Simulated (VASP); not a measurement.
Sn4Pd, 10 atoms in the cell. The typed cell holds 10 atoms: a = 6.143 Å, b = 6.424 Å, c = 6.440 Å, α = 59.29°, β = 92.60°, γ = 91.44°.  The cell isn't the ideal one: all atoms moved at random, sigma 0.15 Å a component, cell strained at random, sigma 0.03.

| Property | Result |
| --- | --- |
| Program | VASP 6.6.1 |
| Task | single point |
| Functional | PBE |
| Potentials or basis | VASP PAW PBE potentials, release 64 (Sn_d, Pd) |
| Cutoff | 520 eV |
| k mesh | 5 × 5 × 5 |
| Occupations | fermi-dirac, width 0.05 eV |
| Spin | no spin polarisation |
| Further INCAR settings | ALGO = Normal; EDIFF = 1e-07; NBANDS = 77 |

Potentials or basis: VASP PAW PBE potentials, release 64 (Sn_d, Pd).

Launch:

```bash
$ cat potpaw_PBE.64/Sn_d/POTCAR potpaw_PBE.64/Pd/POTCAR > POTCAR
$ mpirun -np 1 vasp_std > vasp.out
```

Hardware: 1 thread of Intel(R) Xeon(R) Platinum 8559C (Emerald Rapids), on a shared host.

Problem. Estimate the wall time of this run.

Solution. It took 13 min on 1 thread of Intel(R) Xeon(R) Platinum 8559C (Emerald Rapids), on a shared host, peak memory 0.83 GiB. Counts: scf iterations 17, k points 63.
